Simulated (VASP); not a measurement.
# Sr2Rh (Fm-3m) in VASP: a series of runs

The runs below take Sr2Rh through single point, with PBEsol.

All numbers are computed with VASP 6.6.1; they aren't measurements. Logs are shortened: lines on timing, memory, paths and dates and some standing lists are left out, and cuts for length are marked.

## Step 1: The cell of the first run

Symmetry: Fm-3m, No. 225, cubic system. The conventional cell has a = 7.253 Å, b = 7.253 Å, c = 7.253 Å, α = 90.00°, β = 90.00°, γ = 90.00°. Sr (site symmetry -43m) has 4 Rh at 3.14 Å and 6 Sr at 3.63 Å within 4.1 Å. Within 4.1 Å of Rh (site symmetry m-3m) lie 8 Sr at 3.14 Å.

## Step 2: Single point, PBEsol

INCAR

```
PREC = Accurate
ENCUT = 520
EDIFF = 1E-6
ISMEAR = 1
SIGMA = 0.1
LREAL = False
LASPH = True
NELM = 60
ALGO = Normal
ISIF = 2
LWAVE = False
LCHARG = False
GGA = PS
NBANDS = 24
```

KPOINTS

```
Automatic mesh
0
Gamma
  7 7 7
```

POSCAR

```
Sr2Rh
1.0
    0.0000000000      3.6264561744      3.6264561744
    3.6264561744      0.0000000000      3.6264561744
    3.6264561744      3.6264561744      0.0000000000
Sr Rh
2 1
Direct
    0.7500000000      0.7500000000      0.7500000000
    0.2500000000      0.2500000000      0.2500000000
    0.0000000000      0.0000000000      0.0000000000
```

Potentials or basis: VASP PAW PBE potentials, release 64 (Sr_sv, Rh_pv).

The run is started by

```console
cat potpaw_PBE.64/Sr_sv/POTCAR potpaw_PBE.64/Rh_pv/POTCAR > POTCAR
mpirun -np 1 vasp_std > vasp.out
```

OUTCAR:

```text
PREC = Accurate
   ENCUT = 520
   EDIFF = 1E-6
   ISMEAR = 1
   LREAL = False
   LASPH = True
   NELM = 60
   ISIF = 2
   GGA = PS

 ion  position               nearest neighbor table
   1  0.750  0.750  0.750-   3 3.14   3 3.14   3 3.14   3 3.14   2 3.63   2 3.63   2 3.63   2 3.63
                             2 3.63   2 3.63
   2  0.250  0.250  0.250-   3 3.14   3 3.14   3 3.14   3 3.14   1 3.63   1 3.63   1 3.63   1 3.63
                             1 3.63   1 3.63
   3  0.000  0.000  0.000-   1 3.14   2 3.14   1 3.14   1 3.14   1 3.14   2 3.14   2 3.14   2 3.14

  LATTYP: Found a face centered cubic cell.
 ALAT       =     7.2529123488

  Lattice vectors:

 A1 = (   0.0000000000,   3.6264561744,   3.6264561744)
 A2 = (   3.6264561744,   0.0000000000,   3.6264561744)
 A3 = (   3.6264561744,   3.6264561744,   0.0000000000)

Analysis of symmetry for initial positions (statically):
=====================================================================
 Subroutine PRICEL returns:
 Original cell was already a primitive cell.

 Routine SETGRP: Setting up the symmetry group for a
 face centered cubic supercell.

 Subroutine GETGRP returns: Found 48 space group operations
 (whereof 48 operations were pure point group operations)
 out of a pool of 48 trial point group operations.

The static configuration has the point symmetry O_h .

Analysis of symmetry for dynamics (positions and initial velocities):
=====================================================================
 Subroutine PRICEL returns:
 Original cell was already a primitive cell.

 Routine SETGRP: Setting up the symmetry group for a
 face centered cubic supercell.

 Subroutine GETGRP returns: Found 48 space group operations
 (whereof 48 operations were pure point group operations)
 out of a pool of 48 trial point group operations.

The dynamic configuration has the point symmetry O_h .

 Subroutine INISYM returns: Found 48 space group operations
 (whereof 48 operations are pure point group operations),
 and found     1 'primitive' translations

----------------------------------------------------------------------------------------

                                     Primitive cell

  volume of cell :      95.3844

  direct lattice vectors                    reciprocal lattice vectors
     0.000000000  3.626456174  3.626456174    -0.137875649  0.137875649  0.137875649
     3.626456174  0.000000000  3.626456174     0.137875649 -0.137875649  0.137875649
     3.626456174  3.626456174  0.000000000     0.137875649  0.137875649 -0.137875649

  length of vectors
     5.128583505  5.128583505  5.128583505     0.238807630  0.238807630  0.238807630

  position of ions in fractional coordinates (direct lattice)
     0.750000000  0.750000000  0.750000000
     0.250000000  0.250000000  0.250000000
     0.000000000  0.000000000  0.000000000

  ion indices of the primitive-cell ions
   primitive index   ion index
                 1           1
                 2           2
                 3           3

----------------------------------------------------------------------------------------

 KPOINTS: Automatic mesh

Automatic generation of k-mesh.
 Grid dimensions read from file:
 generate k-points for:    7    7    7

 Generating k-lattice:

  Cartesian coordinates                     Fractional coordinates (reciprocal lattice)
    -0.019696521  0.019696521  0.019696521     0.142857143  0.000000000  0.000000000
     0.019696521 -0.019696521  0.019696521     0.000000000  0.142857143  0.000000000
     0.019696521  0.019696521 -0.019696521     0.000000000  0.000000000  0.142857143

  Length of vectors
     0.034115376  0.034115376  0.034115376

  Shift w.r.t. Gamma in fractional coordinates (k-lattice)
     0.000000000  0.000000000  0.000000000

 Subroutine IBZKPT returns following result:
 ===========================================

 Found     20 irreducible k-points:

 Following reciprocal coordinates:
            Coordinates               Weight
  0.000000  0.000000  0.000000      1.000000
  0.142857  0.000000  0.000000      8.000000
  0.285714  0.000000  0.000000      8.000000
  0.428571  0.000000  0.000000      8.000000
  0.142857  0.142857  0.000000      6.000000
  0.285714  0.142857  0.000000     24.000000
[... 12 lines left out ...]
 -0.428571  0.428571  0.142857     24.000000
 -0.285714  0.428571  0.142857     24.000000
   k-points           NKPTS =     20   k-points in BZ     NKDIM =     20   number of bands    NBANDS=     24
   number of dos      NEDOS =    301   number of ions     NIONS =      3
   total plane-waves  NPLWV =  64000
   dimension x,y,z NGX =    40 NGY =   40 NGZ =   40
   dimension x,y,z NGXF=    80 NGYF=   80 NGZF=   80
   ions per type =               2   1
   NGX,Y,Z   is equivalent  to a cutoff of  12.97, 12.97, 12.97 a.u.
   NGXF,Y,Z  is equivalent  to a cutoff of  25.93, 25.93, 25.93 a.u.
 SYSTEM =  unknown system
   PREC   = accura    normal or accurate (medium, high low for compatibility)
   ISTART =      0    job   : 0-new  1-cont  2-samecut
   ICHARG =      2    charge: 1-file 2-atom 10-const
   ISPIN  =      1    spin polarized calculation?
   LNONCOLLINEAR =      F non collinear calculations
   LSORBIT =      F    spin-orbit coupling
   LASPH  =      T    aspherical Exc in radial PAW
   ENCUT  =  520.0 eV  38.22 Ry    6.18 a.u.   9.54  9.54  9.54*2*pi/ulx,y,z
   NELM   =     60;   NELMIN=  2; NELMDL= -5     # of ELM steps
   EDIFF  = 0.1E-05   stopping-criterion for ELM
   LREAL  =      F    real-space projection
   EDIFFG = 0.1E-04   stopping-criterion for IOM
   NSW    =      0    number of steps for IOM
   IBRION =     -1    ionic relax: 0-MD 1-quasi-New 2-CG
   NFREE  =      0    steps in history (QN), initial steepest desc. (CG)
   ISIF   =      2    stress and relaxation
   ISYM   =      2    0-nonsym 1-usesym 2-fastsym
   POTIM  = 0.5000    time-step for ionic-motion
   TEBEG  =    0.0;   TEEND  =   0.0 temperature during run
   PSTRESS=    0.0 pullay stress
   NELECT =      35.0000    total number of electrons
   NUPDOWN=      -1.0000    fix difference up-down
   EMIN   =  10.00;   EMAX   =-10.00  energy-range for DOS
   EFERMI =   0.00;   METHOD = LEGACY
   ISMEAR =     1;   SIGMA  =   0.10  broadening in eV -4-tet -1-fermi 0-gaus
   EFERMI_NEDOS =   21; number of points for ismear=-14 and -15
   IALGO  =     38    algorithm
   IMIX   =      4    mixing-type and parameters
     AMIX     =   0.40;   BMIX     =  1.00
     AMIX_MAG =   1.60;   BMIX_MAG =  1.00
  volume/ion in A,a.u.               =      31.79       214.56
  Fermi-wavevector in a.u.,A,eV,Ry     =   1.172029  2.214814 18.689675  1.373652
  Thomas-Fermi vector in A             =   2.308464
   LORBIT       =      0    0 simple, 1 ext, 2 COOP (PROOUT), +10 PAW based schemes
   GGA     = PS    functional components
   LHFCALC =     F    Hartree Fock is set to
   AEXX    =    0.0000 exact exchange contribution
   IVDW    =     0    specifies the selected vdW correction
   LEPSILON=     F    determine dielectric tensor
   LRPA    =     F    only Hartree local field effects (RPA)
 non-spin polarized calculation
 Methfessel and Paxton  Order N= 1 SIGMA  =   0.10
  energy-cutoff  :      520.00
  volume of cell :       95.38
 maximum number of plane-waves:      2637
 NGX is ok and might be reduce to    40
   NGX = 19   NGY = 19   NGZ = 19

 number of electron      35.0000005 magnetization

 Free energy of the ion-electron system (eV)
  ---------------------------------------------------
  ext. energy  EPLUGINS =         0.00000000
  ---------------------------------------------------
  free energy    TOTEN  =       -11.96194795 eV

  energy without entropy =      -11.95647663  energy(sigma->0) =      -11.96012418

 E-fermi :   3.0912     XC(G=0):  -9.2017

 val. band max:        3.0904903991   @ k =  -0.2857   0.1429   0.0000
 cond. band min:       3.1347663961   @ k =   0.4286   0.2857   0.1429
 fundamental gap:      0.0442759970
 Fermi energy:         3.0911817102

 k-point     1 :       0.0000    0.0000    0.0000
  band No.  band energies     occupation
      1     -41.8109      2.00000
      2     -41.8109      2.00000
      3     -41.8109      2.00000
      4     -32.1090      2.00000
      5     -31.9902      2.00000
      6     -14.3379      2.00000
[... 16 lines left out ...]
     23       8.0054      0.00000
     24       9.9065      0.00000

 k-point     2 :       0.1429    0.0000    0.0000
  band No.  band energies     occupation
      1     -41.8109      2.00000
      2     -41.8109      2.00000
      3     -41.8109      2.00000
      4     -32.1028      2.00000
      5     -31.9960      2.00000
      6     -14.3218      2.00000
[... 16 lines left out ...]
     23       8.5913      0.00000
     24       8.9799      0.00000

 k-point     3 :       0.2857    0.0000    0.0000
  band No.  band energies     occupation
      1     -41.8111      2.00000
      2     -41.8109      2.00000
      3     -41.8109      2.00000
      4     -32.0856      2.00000
      5     -32.0121      2.00000
      6     -14.2781      2.00000
[... 16 lines left out ...]
     23       7.5751      0.00000
     24       8.3225      0.00000

 k-point     4 :       0.4286    0.0000    0.0000
  band No.  band energies     occupation
      1     -41.8113      2.00000
      2     -41.8109      2.00000
      3     -41.8109      2.00000
      4     -32.0614      2.00000
      5     -32.0353      2.00000
      6     -14.2155      2.00000
[... 16 lines left out ...]
     23       6.6828      0.00000
     24       7.3563      0.00000

 k-point     5 :       0.1429    0.1429    0.0000
  band No.  band energies     occupation
      1     -41.8110      2.00000
      2     -41.8109      2.00000
      3     -41.8109      2.00000
      4     -32.1010      2.00000
      5     -31.9975      2.00000
      6     -14.3486      2.00000
[... 343 lines left out ...]
 k-point    18 :      -0.4286    0.2857    0.1429
  band No.  band energies     occupation
      1     -41.8112      2.00000
      2     -41.8111      2.00000
      3     -41.8109      2.00000
      4     -32.0576      2.00000
      5     -32.0383      2.00000
      6     -14.3956      2.00000
[... 16 lines left out ...]
     23       6.5975      0.00000
     24       7.0309      0.00000

 k-point    19 :      -0.4286    0.4286    0.1429
  band No.  band energies     occupation
      1     -41.8113      2.00000
      2     -41.8110      2.00000
      3     -41.8110      2.00000
      4     -32.0614      2.00000
      5     -32.0341      2.00000
      6     -14.4484      2.00000
[... 16 lines left out ...]
     23       6.5522      0.00000
     24       7.2575      0.00000

 k-point    20 :      -0.2857    0.4286    0.1429
  band No.  band energies     occupation
      1     -41.8112      2.00000
      2     -41.8111      2.00000
      3     -41.8110      2.00000
      4     -32.0500      2.00000
      5     -32.0455      2.00000
      6     -14.4507      2.00000
[... 16 lines left out ...]
     23       6.3389      0.00000
     24       7.1606      0.00000

------------------------ aborting loop because EDIFF is reached ----------------------------------------

  FORCE on cell =-STRESS in cart. coord.  units (eV):
  Direction    XX          YY          ZZ          XY          YZ          ZX
  --------------------------------------------------------------------------------------
  -------------------------------------------------------------------------------------
  Total       -0.3850602     -0.3850602     -0.3850602      0.0000000      0.0000000      0.0000000
  in kB       -6.4678792     -6.4678792     -6.4678792      0.0000000      0.0000000      0.0000000
  external PRESSURE =      -6.4678792 kB  Pullay stress =       0.0000000 kB

 VOLUME and BASIS-vectors are now :
 -----------------------------------------------------------------------------
  energy-cutoff  :      520.00
  volume of cell :       95.38
      direct lattice vectors                 reciprocal lattice vectors
     0.000000000  3.626456174  3.626456174    -0.137875649  0.137875649  0.137875649
     3.626456174  0.000000000  3.626456174     0.137875649 -0.137875649  0.137875649
     3.626456174  3.626456174  0.000000000     0.137875649  0.137875649 -0.137875649

 POSITION                                       TOTAL-FORCE (eV/Angst)
 -----------------------------------------------------------------------------------
      5.43968      5.43968      5.43968        -0.000000     -0.000000     -0.000000
      1.81323      1.81323      1.81323         0.000000     -0.000000      0.000000
      0.00000      0.00000      0.00000        -0.000000      0.000000     -0.000000
 -----------------------------------------------------------------------------------
    total drift:                               -0.000000      0.000000      0.000000

  FREE ENERGIE OF THE ION-ELECTRON SYSTEM (eV)
  ---------------------------------------------------
  free  energy   TOTEN  =       -11.9619479539 eV

  energy  without entropy=      -11.9564766341  energy(sigma->0) =      -11.96012418
```

It took 95 s on 1 thread of Intel Xeon 8259CL, shared host; peak memory 0.25 GiB.

What came out:

| Property | Result |
| --- | --- |
| Free energy | -11.9619 eV |
| Pressure | -0.6 GPa |
| Band gap on the k mesh | zero (an odd number of electrons rules out a gap without spin polarisation) |

Levels at points of the mesh, in eV from the Fermi level:
```
           k point  band 14  band 15  band 16  band 17  band 18  band 19  band 20  band 21  band 22  band 23
(0.00, 0.00, 0.00)    -1.57    -1.07    -1.07    -1.07     0.64     0.64     0.64     2.71     2.71     4.91
```

Caveat: the PAW data sets were made with another functional, which shifts forces and pressure a little.

[end of part 1 of 2]
